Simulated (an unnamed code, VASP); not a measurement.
# Cross-check of As2Pt (Sperrylite) between VASP and the unnamed code, part 2 of 2

Aim: how closely do two programs agree when they are given the same cell, functional and k mesh? The cell is taken from a series of runs on this material, whose earlier steps may have relaxed, scaled, displaced or heated it; both programs get it as it stands.

VASP 6.6.1 and the unnamed code.

So far: Set-up; VASP: relaxation of cell and atoms, PBEsol.

## (3) the unnamed code: relaxation of cell and atoms, PBEsol

Level of this step: the unnamed code beside VASP: Kohn-Sham DFT, plane waves, PBEsol (unnamed code).

The unnamed code runs on its default PAW (the set named soft_2) files.

The same cell, functional, mesh and smearing now go to the unnamed code, which takes its cutoff from its data sets.

Input file input.yaml:

```yaml
crystal:
  lattice:
    - [5.9665, 0.0, 0.0]
    - [0.0, 5.9665, 0.0]
    - [0.0, 0.0, 5.9665]
  atoms:
    - { symbol: As, position: [0.383, 0.383, 0.383] }
    - { symbol: As, position: [0.117, 0.617, 0.883] }
    - { symbol: As, position: [0.883, 0.117, 0.617] }
    - { symbol: As, position: [0.617, 0.883, 0.117] }
    - { symbol: As, position: [0.617, 0.617, 0.617] }
    - { symbol: As, position: [0.883, 0.383, 0.117] }
    - { symbol: As, position: [0.117, 0.883, 0.383] }
    - { symbol: As, position: [0.383, 0.117, 0.883] }
    - { symbol: Pt, position: [0.0, 0.0, 0.0] }
    - { symbol: Pt, position: [0.5, 0.0, 0.5] }
    - { symbol: Pt, position: [0.5, 0.5, 0.0] }
    - { symbol: Pt, position: [0.0, 0.5, 0.5] }
kpoints:
  mp_grid: { grid: [6, 6, 6] }
hamiltonian:
  xc: pbesol
scf:
  occupations: { method: gaussian, width: 0.02 }
output:
  forces: true
  stress: true
  eigenvalues: true
relax:
  adjacent_minimum: "off"
  f_tol: 0.005
  max_steps: 60
  cell: { stress_tol: 0.03 }
```

On the command line:

```console
$ dft run input.yaml --threads 8 --pin off --max-ram 16384MiB --backend cpu --events-out ev --progress --plain --runs-dir out
```

Numbers of over 12 decimals in the logs are rounded to 6 here.

Log:

```text
Engine: dft, aarch64-unknown-linux-gnu
Pseudopotentials: kind: paw
Pseudopotential: As, paw, valence charge 15, recommended cutoff 420 eV (normal), As.paw
Pseudopotential: Pt, paw, valence charge 18, recommended cutoff 420 eV (normal), Pt.paw
Functional definition: PBEsol
  exchange = pbesol_x
  correlation = pbesol_c
Crystal: 12 atoms, lattice volume = 212.402 Å³
Basis set: ecut = 420 eV, 4139 PW (Γ), exchange–correlation on 80×80×80 points (8 copies of the dense FFT grid, shifted against one another)
Bands: 116, of which v1, the nominal top of the filled ones, is band 96 counted from 1 (95 counted from 0)
Symmetry: 24 space group operations
Space group: Pa-3 (ITA 205), of the structure as read, at distance tolerance 6.0e-5 Å
k-points: 24 of 216
Non-local potential: As, projectors of the file, l = 0: 2, l = 1: 2, l = 2: 3, l = 3: 1
Non-local potential: Pt, projectors of the file, l = 0: 3, l = 1: 2, l = 2: 2, l = 3: 1
PAW form: soft (Blöchl's): semilocal exchange-correlation on the pseudo side does not see the compensation charge
PAW frozen core: As, regenerated for the run's functional, and the local potential with it (the file was generated under x = pbe(κ = 0.804, μ = 0.219515), c = pbe(β = 0.066725))
PAW frozen core: Pt, regenerated for the run's functional, and the local potential with it (the file was generated under x = pbe(κ = 0.804, μ = 0.219515), c = pbe(β = 0.066725))
PAW one-centre angular grid: As, 590 points (default); XC on 64 Gauss nodes
PAW one-centre angular grid: Pt, 590 points (default); XC on 64 Gauss nodes
Initial density: superposition of atomic densities (neutral atoms: chi_scale 0, normalization atom), corrected by the library's trained network
Initial wavefunctions: pseudopotential atomic-orbital guess
Functional: x = pbesol(κ = 0.804, μ = 0.123457), c = pbesol(β = 0.046)
SCF iter   1: F=—  HF=-88046.075672 eV  |F-HF|=—  |Δ(HF+E_count)|=         —  Δρ=6.13e-3  dr2=1.11e-1  ethr=1.77e-3  ⟨swp⟩=6.0  Hψ=9501  notcnv=0  defer=9
preconditioner: auto → Resta (q_TF=auto, 2.683 Å⁻¹)  ε∞=6.4  [insulator: Δε(μ)=0.368 eV  Ē_g=9.811 eV  σ=0.020 eV  W_gap=1.00  n_scr=80 (ndim 8)  ℏωp=22.8 eV  f_vac=0.000  D(μ)=0.00/eV (n_scr^D=0)  ε∞_Penn≈6.4]
SCF iter   2: F=—  HF=-88046.059472 eV  |F-HF|=—  |Δ(HF+E_count)|=   1.62e-2  Δρ=2.79e-3  dr2=2.26e-2  ethr=5.78e-5  ⟨swp⟩=2.1  Hψ=3809  notcnv=0  defer=344
SCF iter   3: F=—  HF=-88046.055153 eV  |F-HF|=—  |Δ(HF+E_count)|=   4.32e-3  Δρ=5.70e-4  dr2=4.39e-4  ethr=1.18e-5  ⟨swp⟩=2.0  Hψ=3343  notcnv=0  defer=344
SCF iter   4: F=—  HF=-88046.055054 eV  |F-HF|=—  |Δ(HF+E_count)|=   9.92e-5  Δρ=1.73e-4  dr2=6.57e-5  ethr=2.29e-7  ⟨swp⟩=2.8  Hψ=5080  notcnv=0  defer=344
SCF iter   5: F=—  HF=-88046.054955 eV  |F-HF|=—  |Δ(HF+E_count)|=   9.83e-5  Δρ=4.20e-5  dr2=3.82e-6  ethr=3.42e-8  ⟨swp⟩=2.0  Hψ=4360  notcnv=0  defer=344
SCF iter   6: F=—  HF=-88046.054955 eV  |F-HF|=—  |Δ(HF+E_count)|=   6.57e-8  Δρ=1.16e-5  dr2=2.16e-7  ethr=1.99e-9  ⟨swp⟩=3.0  Hψ=4704  notcnv=0  defer=344
SCF iter   7: F=-88046.054955 eV  HF=-88046.054955 eV  |F-HF|=1.22e-9  |Δ(HF+E_count)|=   2.85e-9  Δρ=2.56e-6  dr2=1.44e-8  ethr=5.21e-11  ⟨swp⟩=8.1  Hψ=10951  notcnv=0
SCF 1 converged in 7 iterations: F = -88046.054955 eV  dr2 = 1.44e-8
  greatest PAW one-centre occupation: 1.000 electrons in one spin orbital (limit 2), on the Pt atom at site 11 (counted from 0), in its partial waves of l = 0
relax step   1: F+E_penalty+E_count = -88046.05495549 eV  Δ(F+E_penalty+E_count) = +0.000e0 eV  max|allowed force component| = 4.922e-3 eV/Å  Δτ_max = 0.0000 Å  P = +1.114 GPa  Ω = 212.402 Å³  (7 SCF iters, dr2 threshold 1.00e-7 eV, accepted)
Crystal: 12 atoms, lattice volume = 214.823 Å³
Basis set: ecut = 420 eV, 4169 PW (Γ), exchange–correlation on 80×80×80 points (8 copies of the dense FFT grid, shifted against one another)
Initial density: handed on by an earlier stage of this run
Initial wavefunctions: those handed on with the density
iter 1 solved again at ethr=2.44e-6 eV; its pass at ethr=3.10e-3 eV (dr2=4.69e-3 eV) is discarded
SCF iter   1: F=—  HF=-88046.058772 eV  |F-HF|=—  |Δ(HF+E_count)|=         —  Δρ=1.38e-3  dr2=6.19e-3  ethr=2.44e-6  ⟨swp⟩=2.1  Hψ=11498  notcnv=0
preconditioner: auto → Resta (q_TF=auto, 2.678 Å⁻¹)  ε∞=6.4  [insulator: Δε(μ)=0.234 eV  Ē_g=9.753 eV  σ=0.020 eV  W_gap=1.00  n_scr=80 (ndim 8)  ℏωp=22.7 eV  f_vac=0.000  D(μ)=0.00/eV (n_scr^D=0)  ε∞_Penn≈6.4]
SCF iter   2: F=—  HF=-88046.057865 eV  |F-HF|=—  |Δ(HF+E_count)|=   9.07e-4  Δρ=6.98e-4  dr2=1.50e-3  ethr=2.44e-6  ⟨swp⟩=1.2  Hψ=2798  notcnv=0
SCF iter   3: F=—  HF=-88046.057609 eV  |F-HF|=—  |Δ(HF+E_count)|=   2.56e-4  Δρ=1.29e-4  dr2=4.37e-5  ethr=7.79e-7  ⟨swp⟩=2.0  Hψ=3177  notcnv=0
SCF iter   4: F=—  HF=-88046.057489 eV  |F-HF|=—  |Δ(HF+E_count)|=   1.20e-4  Δρ=3.90e-5  dr2=3.13e-6  ethr=2.27e-8  ⟨swp⟩=2.0  Hψ=4704  notcnv=0
[...]
relax step   4: F+E_penalty+E_count = -88046.06014805 eV  Δ(F+E_penalty+E_count) = -3.738e-4 eV  max|allowed force component| = 4.595e-4 eV/Å  Δτ_max = 0.0000 Å  P = -0.009 GPa  Ω = 213.917 Å³  stress off target by 8.63e-3 GPa  SCF on the basis re-selected at this cell (its energy is not comparable with the rows above)  (9 SCF iters)
basis re-selected at this cell: Δ(F+E_penalty+E_count) = -3.738e-4 eV, ΔP = +0.000 GPa vs the last step (what re-selecting the basis moved, of the pressure what is left beyond the Pulay correction that the steps carried, after the strain that the cell walked since its last selection, with what the two solves' SCF thresholds leave and, on support functions, any second-order correction that the steps lacked; it is no m [...]
SCF converged after 9 iterations
Free energy (F): -88046.060148 eV
Harris-Foulkes:  -88046.060148 eV  (|F-HF|=2.91e-11)
Internal energy: -88046.060148 eV  (E = F + TS)
E sigma→0 (E₀):  -88046.060148 eV
Fermi energy:    15.148605 eV
--- Per-component energies (eV) ---
  E_band       = -2472.161841
  E_kinetic    = 3383.105925
  E_local      = -19452.007325  (includes V_loc(G=0)·N_el)
  E_nonlocal   = -4536.698335
  E_hartree    = 9656.411275
  E_xc         = -1677.857908
  E_vxc        = -1853.309142  (∫ρ·V_xc dr)
  E_paw        = -51614.685996  (= ΣΔE_a)
  E_vpaw       = 673.923746  (= ΣTr[D̂ρ^β])
  E_aug_tail   = 0.000739  (compensation charges beyond the density's cutoff)
  E_ewald      = -23813.207878
  E_core_change = 8.879354  (= ΣΔE_core)
  E_smearing   = -0.000000  (= −TS)
  E_closure    = 0.000000  (closes the sum)
  Σ components = -88046.060148   (vs F -88046.060148, Δ=0.00e0)
--- Forces (eV/Å), atoms counted from 1 ---
  atom   1  As    -0.00045949    -0.00045949    -0.00045949
  atom   2  As     0.00045949     0.00045949    -0.00045949
  atom   3  As    -0.00045949     0.00045949     0.00045949
  atom   4  As     0.00045949    -0.00045949     0.00045949
  atom   5  As     0.00045949     0.00045949     0.00045949
  atom   6  As    -0.00045949    -0.00045949     0.00045949
  atom   7  As     0.00045949    -0.00045949    -0.00045949
  atom   8  As    -0.00045949     0.00045949    -0.00045949
  atom   9  Pt     0.00000000     0.00000000     0.00000000
  atom  10  Pt     0.00000000     0.00000000    -0.00000000
  atom  11  Pt    -0.00000000    -0.00000000     0.00000000
  atom  12  Pt     0.00000000     0.00000000    -0.00000000
  max |Σ_I F_I| component: 1.68e-18 eV/Å
--- Stress (GPa, compression-positive) ---
       -0.008626       0.000000       0.000000
        0.000000      -0.008626       0.000000
        0.000000       0.000000      -0.008626
  P = ⅓ Tr σ = -0.0086 GPa (-0.086 kbar)
--- Band table (eV; the first three rows and the last of 24) ---
  k-point 0: bands = [... 92 lower, 12.5547, 14.0340, 14.0340, 14.0340, 15.6794, 15.6794, 15.6794, 16.5858, ... 16 higher]
  k-point 1: bands = [... 92 lower, 12.9590, 13.9414, 14.0339, 14.5743, 15.7142, 15.7358, 15.7551, 16.7867, ... 16 higher]
  k-point 2: bands = [... 92 lower, 13.6310, 13.7326, 14.1188, 14.7124, 16.0086, 16.0526, 16.0793, 17.2162, ... 16 higher]
  k-point 23: bands = [... 92 lower, 14.2776, 14.2776, 14.2776, 14.2776, 15.2815, 15.2815, 15.2815, 15.2815, ... 16 higher]
--- Relaxed structure (3 steps of the walk, 3 accepted, 1 SCFs on fresh bases) ---
  F+E_penalty+E_count = -88046.06014805 eV   max|allowed force component| = 4.595e-4 eV/Å   (the final SCF, on the basis selected at the relaxed cell)
  cell:  # Å, volume = 213.9174 Å³
    - [5.980654, 0, 0]
    - [0, 5.980654, 0.0]
    - [0, 0.0, 5.980654]
  atoms:
    - { symbol: As, position: [0.383088, 0.383088, 0.383088] }
    - { symbol: As, position: [0.116912, 0.616912, 0.883088] }
    - { symbol: As, position: [0.883088, 0.116912, 0.616912] }
    - { symbol: As, position: [0.616912, 0.883088, 0.116912] }
    - { symbol: As, position: [0.616912, 0.616912, 0.616912] }
    - { symbol: As, position: [0.883088, 0.383088, 0.116912] }
    - { symbol: As, position: [0.116912, 0.883088, 0.383088] }
    - { symbol: As, position: [0.383088, 0.116912, 0.883088] }
    - { symbol: Pt, position: [0, 0, 0] }
    - { symbol: Pt, position: [0.5, 0, 0.5] }
    - { symbol: Pt, position: [0.5, 0.5, 0] }
    - { symbol: Pt, position: [0, 0.5, 0.5] }
```

It took 22 s on 8 threads of Arm Neoverse V1, shared host; peak memory 1.5 GiB.

Reading the cycles: dr2 is the Hartree energy of the density residual (eV), the measure of convergence; HF is the Harris–Foulkes estimate of the energy, which meets the free energy F at convergence.

## (4) Comparison

Known differences besides the potentials themselves: the data sets hold 192 valence electrons in the unnamed code (on its default PAW (the set named soft_2) files) and 80 in VASP; the cutoff is 420 eV in the unnamed code and 500 eV in VASP; the unnamed code makes its cores anew for this functional, VASP keeps those of its PBE data sets; the unnamed code adds a Pulay correction to the stress that steers its cell, VASP none. Total energies have different zeros and are not compared.

Both answers:

| quantity | unnamed code | VASP | difference |
| --- | --- | --- | --- |
| volume (Å³) | 213.92 | 214.12 | -0.09 % |
| edge a after relaxation, in the typed setting (Å) | 5.981 | 5.982 | -0.03 % |

## (5) VASP: relaxation of cell and atoms, LDA

The relaxed volume is the usual yardstick between codes: in a stiff, nearly cubic crystal its relative difference is about their pressure difference at one cell divided by the bulk modulus.

Input file INCAR:

```
SYSTEM = As2Pt
PREC = Accurate
ENCUT = 500
EDIFF = 1E-07
NELM = 120
ISMEAR = 0
SIGMA = 0.02
LREAL = .FALSE.
ALGO = Normal
GGA = CA
NBANDS = 52
LASPH = .TRUE.
LORBIT = 11
LWAVE = .FALSE.
LCHARG = .FALSE.
ISIF = 3
IBRION = 2
NSW = 80
EDIFFG = -0.005
GGA_COMPAT = .FALSE.
NELMIN = 4
EFERMI = MIDGAP
KPAR = 2
```

Input file POSCAR:

```
As2Pt
1.0
    5.9665000000      0.0000000000      0.0000000000
    0.0000000000      5.9665000000      0.0000000000
    0.0000000000      0.0000000000      5.9665000000
As Pt
8 4
Direct
    0.3829999162      0.3829999162      0.3829999162
    0.1169999162      0.6170000838      0.8830000838
    0.8830000838      0.1169999162      0.6170000838
    0.6170000838      0.8830000838      0.1169999162
    0.6170000838      0.6170000838      0.6170000838
    0.8830000838      0.3829999162      0.1169999162
    0.1169999162      0.8830000838      0.3829999162
    0.3829999162      0.1169999162      0.8830000838
    0.0000000000      0.0000000000      0.0000000000
    0.5000000000      0.0000000000      0.5000000000
    0.5000000000      0.5000000000      0.0000000000
    0.0000000000      0.5000000000      0.5000000000
```

Input file KPOINTS:

```
Automatic mesh
0
Gamma
6 6 6
0 0 0
```

The projector-augmented-wave data sets are As and Pt (LDA family, release 64).

On the command line:

```console
$ mpirun -np 2 vasp_std
```

Log:

```text
[banner, memory and clock lines left out]
running    2 mpi-ranks, on    1 nodes
[...]
LDA part: xc-table for (Slater(with rela. corr.)+CA(PZ))
 , standard interpolation
 POSCAR, INCAR and KPOINTS ok, starting setup
[...]
entering main loop
       N       E                     dE             d eps       ncg     rms          rms(c)
DAV:   1     0.401542117211E+03    0.40154E+03   -0.35087E+04  2496   0.134E+03
DAV:   2    -0.559312510238E+02   -0.45747E+03   -0.43400E+03  2904   0.256E+02
DAV:   3    -0.830897066584E+02   -0.27158E+02   -0.26514E+02  2984   0.574E+01
DAV:   4    -0.835977876284E+02   -0.50808E+00   -0.50397E+00  2980   0.802E+00
[...]
DAV:  12    -0.799207931309E+02    0.16427E-04   -0.70174E-05  2836   0.478E-02    0.439E-03
DAV:  13    -0.799207933608E+02   -0.22994E-06   -0.44221E-06  2740   0.718E-03    0.194E-03
DAV:  14    -0.799207933465E+02    0.14293E-07   -0.11165E-07  1688   0.139E-03
   1 F= -.79920793E+02 E0= -.79920793E+02  d E =-.799208E+02
[...]
2 F= -.79910189E+02 E0= -.79910189E+02  d E =0.106043E-01
 trial-energy change:    0.010604  1 .order    0.011027   -0.034251    0.056305
 step:   0.3849(harm=  0.3782)  dis= 0.00009  next Energy=   -79.927408 (dE=-0.662E-02)
[...]
N       E                     dE             d eps       ncg     rms          rms(c)
DAV:   1    -0.800203994657E+02   -0.11021E+00   -0.15067E+00  2532   0.655E+00    0.186E+00
DAV:   2    -0.799388634068E+02    0.81536E-01   -0.34822E-01  2576   0.379E+00    0.766E-01
DAV:   3    -0.799298300816E+02    0.90333E-02   -0.23119E-02  2612   0.902E-01    0.371E-01
DAV:   4    -0.799277380282E+02    0.20921E-02   -0.14667E-02  2640   0.344E-01    0.111E-01
DAV:   5    -0.799274611533E+02    0.27687E-03   -0.23015E-03  2588   0.258E-01    0.864E-02
DAV:   6    -0.799274447424E+02    0.16411E-04   -0.23236E-04  2788   0.768E-02    0.272E-02
DAV:   7    -0.799274399073E+02    0.48352E-05   -0.30732E-05  2812   0.159E-02    0.569E-03
DAV:   8    -0.799274393206E+02    0.58671E-06   -0.26114E-06  2772   0.844E-03    0.255E-03
DAV:   9    -0.799274393414E+02   -0.20867E-07   -0.30940E-07  2016   0.224E-03
   3 F= -.79927439E+02 E0= -.79927439E+02  d E =-.664599E-02
[...]
reached required accuracy - stopping structural energy minimisation
```

From OUTCAR (step 5):

```text
  Total       -0.0078597     -0.0078597     -0.0078597      0.0000000      0.0000000      0.0000000
  in kB       -0.0597524     -0.0597524     -0.0597524      0.0000000      0.0000000      0.0000000
  external PRESSURE =      -0.0597524 kB  Pullay stress =       0.0000000 kB

 POSITION                                       TOTAL-FORCE (eV/Angst)
 -----------------------------------------------------------------------------------
      2.27930      2.27930      2.27930        -0.002643     -0.002643     -0.002643
      0.69618      3.67165      5.25477         0.002643      0.002643     -0.002643
      5.25477      0.69618      3.67165        -0.002643      0.002643      0.002643
      3.67165      5.25477      0.69618         0.002643     -0.002643      0.002643
      3.67165      3.67165      3.67165         0.002643      0.002643      0.002643
      5.25477      2.27930      0.69618        -0.002643     -0.002643      0.002643
      0.69618      5.25477      2.27930         0.002643     -0.002643     -0.002643
      2.27930      0.69618      5.25477        -0.002643      0.002643     -0.002643
      5.95095      0.00000      0.00000        -0.000000      0.000000     -0.000000
      2.97547      0.00000      2.97547        -0.000000      0.000000     -0.000000
      2.97547      2.97547      0.00000        -0.000000      0.000000     -0.000000
      5.95095      2.97547      2.97547        -0.000000      0.000000     -0.000000
 -----------------------------------------------------------------------------------
    total drift:                                0.000000     -0.000000      0.000000

  FREE ENERGIE OF THE ION-ELECTRON SYSTEM (eV)
  ---------------------------------------------------
  free  energy   TOTEN  =       -79.9274393414 eV

  energy  without entropy=      -79.9274393414  energy(sigma->0) =      -79.92743934

[... 2 parts as in an earlier step ...]

[... 2 further parts left out ...]
[key lines of the parts left out:]
E-fermi :   7.8278
```

## (6) the unnamed code: relaxation of cell and atoms, LDA

The same cell, functional (in two slightly different forms), mesh and smearing now go to the unnamed code, which takes its cutoff from its data sets.

The cell is taken from a series of runs on this material, whose earlier steps may have relaxed, scaled, displaced or heated it; both programs get it as it stands.

input.yaml: that of step 3 with these lines changed.

```diff
@@ -21,3 +21,3 @@
 hamiltonian:
-  xc: pbesol
+  xc: lda
 scf:
```

On the command line:

```console
$ dft run input.yaml --threads 8 --pin off --max-ram 16384MiB --backend cpu --events-out ev --progress --plain --runs-dir out
```

Log:

```text
[...]
Crystal: 12 atoms, lattice volume = 212.402 Å³
Basis set: ecut = 420 eV, 4139 PW (Γ)
Bands: 116, of which v1, the nominal top of the filled ones, is band 96 counted from 1 (95 counted from 0)
Symmetry: 24 space group operations
[...]
k-points: 24 of 216
[...]
- { symbol: As, position: [0.616879, 0.883121, 0.116879] }
    - { symbol: As, position: [0.616879, 0.616879, 0.616879] }
    - { symbol: As, position: [0.883121, 0.383121, 0.116879] }
    - { symbol: As, position: [0.116879, 0.883121, 0.383121] }
    - { symbol: As, position: [0.383121, 0.116879, 0.883121] }
    - { symbol: Pt, position: [0, 0, 0] }
    - { symbol: Pt, position: [0.5, 0, 0.5] }
    - { symbol: Pt, position: [0.5, 0.5, 0] }
    - { symbol: Pt, position: [0, 0.5, 0.5] }
[key lines of the parts left out:]
SCF converged after 9 iterations
Free energy (F): -87176.114074 eV
Fermi energy:    15.366880 eV
P = ⅓ Tr σ = -0.0272 GPa (-0.272 kbar)
```

The job ended after 23 s (8 threads of Arm Neoverse V1, shared host; peak memory 1.5 GiB).

## (7) Differences

What differs besides the data sets and the points named for the pairs above, as far as they apply: the two LDA forms differ slightly; the data sets hold 192 valence electrons in the unnamed code (on its default PAW (the set named soft_2) files) and 80 in VASP; VASP's log shows a relativistic correction to its local exchange, the unnamed code's none. Total energies have different zeros and are not compared.

Both answers:

| quantity | unnamed code | VASP | difference |
| --- | --- | --- | --- |
| volume (Å³) | 209.99 | 210.75 | -0.36 % |
| edge a after relaxation, in the typed setting (Å) | 5.944 | 5.951 | -0.12 % |

## (8) What came out

- difference in volume (relaxation of cell and atoms, PBEsol): -0.095 %
- difference in volume (relaxation of cell and atoms, LDA): -0.36 %

What this shows: The difference in volume is -0.36 % (relaxation of cell and atoms, LDA), within the 1.2 % picked in this series as the mark of a large difference, as far as the stopping tolerances let one tell. The data sets hold unlike numbers of valence electrons (192 in the unnamed code and 80 in VASP), so part of the differences may come from the potentials. 1 further pair of this series is not shown here. How closely two codes agree says nothing of how well the functional describes the real material.

[Lines on the potential files, build, host, timing and source positions are cut from VASP's logs without a mark.]

[Logs are printed without paths, hosts, clocks, repeated set-up lines and the standing remarks that a program may print on its own settings, such as how far it seeks lower states.]

[Hosts, paths, dates, database ids (printed as entryN), source tags and the programs' standing remarks are cut or masked in the printed files.]

[VASP runs that did not converge can be left out without a line of their own.]
